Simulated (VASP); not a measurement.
# KMnF3 (Pm-3m) in VASP: single point with PBEsol+U

Aim: the single point of KMnF3 with PBEsol+U.

Everything below comes from runs of VASP 6.6.1. Logs are shortened: lines on timing, memory, paths and dates and some standing lists are left out, and cuts for length are marked.

## Step 1: The cell of the first run

The structure is cubic, space group Pm-3m (No. 221). The conventional cell has a = 4.189 Å, b = 4.189 Å, c = 4.189 Å, α = 90.00°, β = 90.00°, γ = 90.00°. Within 2.8 Å of Mn (site symmetry m-3m) lie 6 F at 2.09 Å. K (site symmetry m-3m) has 12 F at 2.96 Å and 8 Mn at 3.63 Å within 3.9 Å. Within 2.8 Å of F (site symmetry 4/mmm) lie 2 Mn at 2.09 Å.

## Step 2: Single point, PBEsol+U, collinear spin, antiferromagnetic start

The input, INCAR:

```
SYSTEM = KMnF3
PREC     = Accurate       ! precision mode
ENCUT    = 520            ! plane-wave cutoff, eV
EDIFF    = 1E-6           ! SCF threshold, eV
ISMEAR   = 0              ! smearing method
SIGMA    = 0.02           ! smearing width, eV
LREAL    = .FALSE.        ! projectors in reciprocal space
LASPH    = .TRUE.         ! aspherical terms in the spheres
NELM     = 150            ! most SCF steps
ALGO     = Normal         ! electronic algorithm
ISIF     = 2              ! what is computed and relaxed
LWAVE    = .FALSE.        ! write WAVECAR
LCHARG   = .TRUE.         ! write CHGCAR
ISPIN    = 2              ! spin polarisation
MAGMOM   = 4 -4 0 0 0 0 0 0 0 0 ! initial moments
LORBIT   = 11             ! projections on sites
LMAXMIX  = 4              ! l up to which the mixer works
LDAU     = .TRUE.         ! DFT+U
LDAUTYPE = 2            
LDAUL    = 2 -1 -1        ! shell
LDAUU    = 5.9 0 0        ! U, eV
LDAUJ    = 0 0 0        
LDAUPRINT= 1            
GGA      = PS             ! functional
LELF     = .TRUE.         ! ELF
LVHAR    = .TRUE.       
NBANDS   = 58             ! bands
```

The input, KPOINTS:

```
Automatic mesh
0
G
  5 5 5
  0 0 0
```

The input, POSCAR:

```
KMnF3
1.0
    0.0000000000      4.1893000000      4.1893000000
    4.1893000000      0.0000000000      4.1893000000
    4.1893000000      4.1893000000      0.0000000000
Mn K F
2 2 6
Direct
    0.0000000000      0.0000000000      0.0000000000
    0.5000000000      0.5000000000      0.5000000000
    0.2500000000      0.2500000000      0.2500000000
    0.7500000000      0.7500000000      0.7500000000
    0.7500000000      0.2500000000      0.2500000000
    0.2500000000      0.7500000000      0.2500000000
    0.2500000000      0.2500000000      0.7500000000
    0.2500000000      0.7500000000      0.7500000000
    0.7500000000      0.2500000000      0.7500000000
    0.7500000000      0.7500000000      0.2500000000
```

Potentials or basis: VASP PAW PBE potentials, release 64 (Mn_pv, K_sv, F).

On the command line:

```bash
$ cat potpaw_PBE.64/Mn_pv/POTCAR potpaw_PBE.64/K_sv/POTCAR potpaw_PBE.64/F/POTCAR > POTCAR
$ mpirun -np 1 vasp_std > vasp.out
```

OUTCAR:

```text
SYSTEM = KMnF3
   PREC = Accurate
   ENCUT = 520
   EDIFF = 1E-6
   ISMEAR = 0
   LREAL = .FALSE.
   LASPH = .TRUE.
   NELM = 150
   ISIF = 2
   ISPIN = 2
   LORBIT = 11
   GGA = PS

 ion  position               nearest neighbor table
   1  0.000  0.000  0.000-   5 2.09   6 2.09   7 2.09   8 2.09   9 2.09  10 2.09
   2  0.500  0.500  0.500-   5 2.09   6 2.09   7 2.09   8 2.09   9 2.09  10 2.09
   3  0.250  0.250  0.250-
   4  0.750  0.750  0.750-
   5  0.750  0.250  0.250-   1 2.09   2 2.09
   6  0.250  0.750  0.250-   1 2.09   2 2.09
   7  0.250  0.250  0.750-   1 2.09   2 2.09
   8  0.250  0.750  0.750-   1 2.09   2 2.09
   9  0.750  0.250  0.750-   1 2.09   2 2.09
  10  0.750  0.750  0.250-   1 2.09   2 2.09

  LATTYP: Found a face centered cubic cell.
 ALAT       =     8.3786000000

  Lattice vectors:

 A1 = (   0.0000000000,   4.1893000000,   4.1893000000)
 A2 = (   4.1893000000,   0.0000000000,   4.1893000000)
 A3 = (   4.1893000000,   4.1893000000,   0.0000000000)

Analysis of symmetry for initial positions (statically):
=====================================================================
 Subroutine PRICEL returns following result:

  LATTYP: Found a simple cubic cell.
 ALAT       =     4.1893000000
[... 12 lines left out ...]
 Subroutine GETGRP returns: Found 48 space group operations
 (whereof 48 operations were pure point group operations)
 out of a pool of 48 trial point group operations.

The static configuration has the point symmetry O_h .

Analysis of symmetry for dynamics (positions and initial velocities):
=====================================================================
 Subroutine PRICEL returns following result:

  LATTYP: Found a simple cubic cell.
 ALAT       =     4.1893000000
[... 12 lines left out ...]
 Subroutine GETGRP returns: Found 48 space group operations
 (whereof 48 operations were pure point group operations)
 out of a pool of 48 trial point group operations.

The dynamic configuration has the point symmetry O_h .

Analysis of structural, dynamic, and magnetic symmetry:
=====================================================================
 Subroutine PRICEL returns following result:

  LATTYP: Found a simple cubic cell.
 ALAT       =     4.1893000000
[... 12 lines left out ...]
 Subroutine GETGRP returns: Found 48 space group operations
 (whereof 48 operations were pure point group operations)
 out of a pool of 48 trial point group operations.

The overall configuration has the point symmetry O_h .

 Subroutine INISYM returns: Found 48 space group operations
 (whereof 48 operations are pure point group operations),
 and found     2 'primitive' translations

----------------------------------------------------------------------------------------

                                     Primitive cell

  volume of cell :      73.5232

  direct lattice vectors                    reciprocal lattice vectors
    -4.189300000  0.000000000  0.000000000    -0.238703363  0.000000000  0.000000000
     0.000000000  0.000000000  4.189300000     0.000000000  0.000000000  0.238703363
     0.000000000  4.189300000  0.000000000     0.000000000  0.238703363  0.000000000

  length of vectors
     4.189300000  4.189300000  4.189300000     0.238703363  0.238703363  0.238703363

  position of ions in fractional coordinates (direct lattice)
     0.000000000  0.000000000  0.000000000
     0.500000000  0.500000000  0.500000000
     0.500000000  1.000000000  1.000000000
     0.000000000  1.000000000  0.500000000
     0.000000000  0.500000000  1.000000000

  ion indices of the primitive-cell ions
   primitive index   ion index
                 1           1
                 2           3
[... 135 lines left out ...]
  o =  0.9907  v =  0.0000  0.0000 -1.0000 -0.0000  0.0059  0.0000  0.0000  0.0000  0.0000  0.0000      0.0000  0.0000  0.0000  0.0000  0.0000  0.0000  0.0000  0.0000  0.0000  0.0000
  o =  0.9907  v =  0.0000  0.0000  0.0059  0.0000  1.0000  0.0000  0.0000  0.0000  0.0000  0.0000      0.0000  0.0000  0.0000  0.0000  0.0000  0.0000  0.0000  0.0000  0.0000  0.0000

atom =   2  type =  1  l = 2

 onsite density matrix

spin component  1

  0.0148  0.0000 -0.0000 -0.0000 -0.0000
  0.0000  0.0148  0.0000 -0.0000  0.0000
 -0.0000  0.0000  0.0615  0.0000  0.0000
 -0.0000 -0.0000  0.0000  0.0148 -0.0000
 -0.0000  0.0000  0.0000 -0.0000  0.0615

spin component  2

  0.9509 -0.0000  0.0000  0.0000  0.0000
 -0.0000  0.9509  0.0000  0.0000 -0.0000
  0.0000  0.0000  0.9907 -0.0000 -0.0000
  0.0000  0.0000 -0.0000  0.9509 -0.0000
  0.0000 -0.0000 -0.0000 -0.0000  0.9907

 occupancies and eigenvectors

  o =  0.0148  v =  0.0000 -1.0000 -0.0000 -0.0010  0.0000  0.0000  0.0000  0.0000  0.0000  0.0000      0.0000  0.0000  0.0000  0.0000  0.0000  0.0000  0.0000  0.0000  0.0000  0.0000
  o =  0.0148  v =  0.0000  0.0010 -0.0000 -1.0000 -0.0000  0.0000  0.0000  0.0000  0.0000  0.0000      0.0000  0.0000  0.0000  0.0000  0.0000  0.0000  0.0000  0.0000  0.0000  0.0000
  o =  0.0148  v =  1.0000  0.0000  0.0000  0.0000  0.0000  0.0000  0.0000  0.0000  0.0000  0.0000      0.0000  0.0000  0.0000  0.0000  0.0000  0.0000  0.0000  0.0000  0.0000  0.0000
  o =  0.0615  v =  0.0000 -0.0000  0.0022  0.0000 -1.0000  0.0000  0.0000  0.0000  0.0000  0.0000      0.0000  0.0000  0.0000  0.0000  0.0000  0.0000  0.0000  0.0000  0.0000  0.0000
  o =  0.0615  v =  0.0000 -0.0000  1.0000  0.0000  0.0022  0.0000  0.0000  0.0000  0.0000  0.0000      0.0000  0.0000  0.0000  0.0000  0.0000  0.0000  0.0000  0.0000  0.0000  0.0000
  o =  0.9509  v =  0.0000  0.0000  0.0000  0.0000  0.0000  0.0000 -0.2139 -0.0000 -0.9769 -0.0000      0.0000  0.0000  0.0000  0.0000  0.0000  0.0000  0.0000  0.0000  0.0000  0.0000
  o =  0.9509  v =  0.0000  0.0000  0.0000  0.0000  0.0000  0.0000 -0.9769  0.0000  0.2139 -0.0000      0.0000  0.0000  0.0000  0.0000  0.0000  0.0000  0.0000  0.0000  0.0000  0.0000
  o =  0.9509  v =  0.0000  0.0000  0.0000  0.0000  0.0000  1.0000  0.0000  0.0000  0.0000  0.0000      0.0000  0.0000  0.0000  0.0000  0.0000  0.0000  0.0000  0.0000  0.0000  0.0000
  o =  0.9907  v =  0.0000  0.0000  0.0000  0.0000  0.0000  0.0000  0.0000  1.0000 -0.0000  0.0009      0.0000  0.0000  0.0000  0.0000  0.0000  0.0000  0.0000  0.0000  0.0000  0.0000
  o =  0.9907  v =  0.0000  0.0000  0.0000  0.0000  0.0000  0.0000 -0.0000 -0.0009 -0.0000  1.0000      0.0000  0.0000  0.0000  0.0000  0.0000  0.0000  0.0000  0.0000  0.0000  0.0000

 number of electron      86.0000057 magnetization      -0.0000000

 Free energy of the ion-electron system (eV)
  ---------------------------------------------------
  ext. energy  EPLUGINS =         0.00000000
  ---------------------------------------------------
  free energy    TOTEN  =       -56.29330619 eV

  energy without entropy =      -56.29330619  energy(sigma->0) =      -56.29330619

 E-fermi :   0.3231     XC(G=0):  -9.6505

 val. band max:        0.0532961075   @ k =   0.4000   0.0000   0.0000
 cond. band min:       4.4616964007   @ k =   0.0000   0.0000   0.0000
 fundamental gap:      4.4084002932
 Fermi energy:         0.3231427581

 spin component 1

 k-point     1 :       0.0000    0.0000    0.0000
  band No.  band energies     occupation
      1     -47.1148      1.00000
      2     -47.1148      1.00000
      3     -47.1148      1.00000
      4     -42.1233      1.00000
      5     -42.1233      1.00000
      6     -42.1233      1.00000
[... 569 lines left out ...]
     54       9.5979      0.00000
     55       9.7335      0.00000
 Fermi energy:         0.3231427581

 spin component 2

 k-point     1 :       0.0000    0.0000    0.0000
  band No.  band energies     occupation
      1     -47.1148      1.00000
      2     -47.1148      1.00000
      3     -47.1148      1.00000
      4     -42.1233      1.00000
      5     -42.1233      1.00000
      6     -42.1233      1.00000
[... 569 lines left out ...]
     54       9.5979      0.00000
     55       9.7335      0.00000
 [bands above 55 left out]

------------------------ aborting loop because EDIFF is reached ----------------------------------------

  FORCE on cell =-STRESS in cart. coord.  units (eV):
  Direction    XX          YY          ZZ          XY          YZ          ZX
  --------------------------------------------------------------------------------------
  -------------------------------------------------------------------------------------
  Total        0.2873568      0.2873568      0.2873568      0.0000000      0.0000000      0.0000000
  in kB        3.1309617      3.1309617      3.1309617      0.0000000      0.0000000      0.0000000
  external PRESSURE =       3.1309617 kB  Pullay stress =       0.0000000 kB

 VOLUME and BASIS-vectors are now :
 -----------------------------------------------------------------------------
  energy-cutoff  :      520.00
  volume of cell :      147.05
      direct lattice vectors                 reciprocal lattice vectors
     0.000000000  4.189300000  4.189300000    -0.119351682  0.119351682  0.119351682
     4.189300000  0.000000000  4.189300000     0.119351682 -0.119351682  0.119351682
     4.189300000  4.189300000  0.000000000     0.119351682  0.119351682 -0.119351682

 POSITION                                       TOTAL-FORCE (eV/Angst)
 -----------------------------------------------------------------------------------
      0.00000      0.00000      0.00000         0.000000      0.000000      0.000000
      4.18930      4.18930      4.18930        -0.000000      0.000000      0.000000
      2.09465      2.09465      2.09465        -0.000000      0.000000     -0.000000
      6.28395      6.28395      6.28395         0.000000      0.000000     -0.000000
      2.09465      4.18930      4.18930        -0.000000     -0.000000     -0.000000
      4.18930      2.09465      4.18930        -0.000000     -0.000000      0.000000
      4.18930      4.18930      2.09465         0.000000      0.000000     -0.000000
      6.28395      4.18930      4.18930         0.000000      0.000000      0.000000
      4.18930      6.28395      4.18930         0.000000      0.000000     -0.000000
      4.18930      4.18930      6.28395         0.000000     -0.000000      0.000000
 -----------------------------------------------------------------------------------
    total drift:                                0.000000     -0.000000     -0.000000

  FREE ENERGIE OF THE ION-ELECTRON SYSTEM (eV)
  ---------------------------------------------------
  free  energy   TOTEN  =       -56.2933061869 eV

  energy  without entropy=      -56.2933061869  energy(sigma->0) =      -56.29330619

 total charge

# of ion       s       p       d       tot
------------------------------------------
    1        0.178   6.169   4.981  11.328
    2        0.178   6.169   4.981  11.328
    3        1.951   5.569   0.019   7.539
    4        1.951   5.569   0.019   7.539
    5        1.730   4.360   0.000   6.090
    6        1.730   4.360   0.000   6.090
    7        1.730   4.360   0.000   6.090
    8        1.730   4.360   0.000   6.090
    9        1.730   4.360   0.000   6.090
   10        1.730   4.360   0.000   6.090
--------------------------------------------------
tot         14.636  49.635  10.000  74.271

 magnetization (x)

# of ion       s       p       d       tot
------------------------------------------
    1        0.016   0.019   4.656   4.691
    2       -0.016  -0.019  -4.656  -4.691
    3        0.000   0.000   0.000   0.000
    4        0.000   0.000   0.000   0.000
    5        0.000   0.000   0.000   0.000
    6        0.000   0.000   0.000   0.000
    7        0.000   0.000   0.000   0.000
    8        0.000   0.000   0.000   0.000
    9        0.000   0.000   0.000   0.000
   10        0.000   0.000   0.000   0.000
--------------------------------------------------
tot          0.000   0.000   0.000   0.000
```

It took 2.2 min on 1 thread of AMD EPYC 9R45 (Zen 5), shared host; peak memory 0.44 GiB.

What came out:

```
Free energy                                           : -56.2933 eV
Pressure                                              : 0.3 GPa
Band gap on the k mesh                                : 4.41 eV
Net moment                                            : 0.00 μB per cell
Site moments                                          : Mn +4.69, -4.69; K +0.00; F +0.00 μB
Valence electrons inside the program's atomic spheres : Mn 11.33; K 7.54; F 6.09
```

Eigenvalues of the final occupation matrices:
```tsv
site	spin	trace	eigenvalues
site 1 d	1	4.83	0.95 0.95 0.95 0.99 0.99
site 1 d	2	0.17	0.01 0.01 0.01 0.06 0.06
site 2 d	1	0.17	0.01 0.01 0.01 0.06 0.06
site 2 d	2	4.83	0.95 0.95 0.95 0.99 0.99
```

Caveat: the PAW data sets were made with another functional, which shifts forces and pressure a little; an odd mesh through Γ misses points on the zone boundary, where band edges can lie.
